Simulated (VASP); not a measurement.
Here is a VASP 6.6.1 calculation.

INCAR

```
PREC = Accurate
ENCUT = 520
EDIFF = 1E-6
ISMEAR = -1
SIGMA = 0.05
LREAL = F
LASPH = T
NELM = 100
ALGO = Fast
ISIF = 2
LWAVE = F
LCHARG = T
LDIPOL = T
IDIPOL = 3
DIPOL = 0.5 0.5 0.500
GGA = RP
LELF = T
LVHAR = T
LVACPOTAV = T
```

KPOINTS

```
Automatic mesh
0
Gamma
  6 6 1
```

POSCAR

```
TaRu
1.0
    3.1870000000      0.0000000000      0.0000000000
    0.0000000000      3.1870000000      0.0000000000
    0.0000000000      0.0000000000     26.1545000000
Ta Ru
4 4
Direct
    0.5000000000      0.5000000000      0.2867575369
    0.5000000000      0.5000000000      0.4086103730
    0.5000000000      0.5000000000      0.5304632090
    0.5000000000      0.5000000000      0.6523160450
    0.0000000000      0.0000000000      0.3476839550
    0.0000000000      0.0000000000      0.4695367910
    0.0000000000      0.0000000000      0.5913896270
    0.0000000000      0.0000000000      0.7132424631
```

Potentials or basis: VASP PAW PBE potentials, release 64 (Ta_pv, Ru_pv).

Run with:

```sh
$ cat potpaw_PBE.64/Ta_pv/POTCAR potpaw_PBE.64/Ru_pv/POTCAR > POTCAR
$ mpirun -np 1 vasp_std > vasp.out
```

Task: What does it give for the work function of the upper face?

Result: 3.88 eV.

Task: Estimate the work function of the lower face.

Result: 4.46 eV.

Task: What does it give for the band gap on the k mesh?

Result: None (metal or under the smearing width).

Task: What does it give for the largest force?

Result: 2.716 eV/Å.

Forces in eV/Å, atoms in the order of the input:
```
Ta   0.000  0.000  0.582
Ta   0.000  0.000 -0.412
Ta   0.000  0.000  0.120
Ta   0.000  0.000  2.716
Ru   0.000  0.000 -0.201
Ru   0.000  0.000 -0.185
Ru   0.000  0.000 -0.041
Ru   0.000  0.000 -2.579
```

Caveat: the PAW data sets were made with another functional, which shifts forces and pressure a little. Spin-orbit coupling is left out, which matters for the levels of Ta.

The VASP run behind this took 5.1 min of wall time on one MPI rank of AMD EPYC 9R45 (Zen 5). The host was shared, so the time is rough.
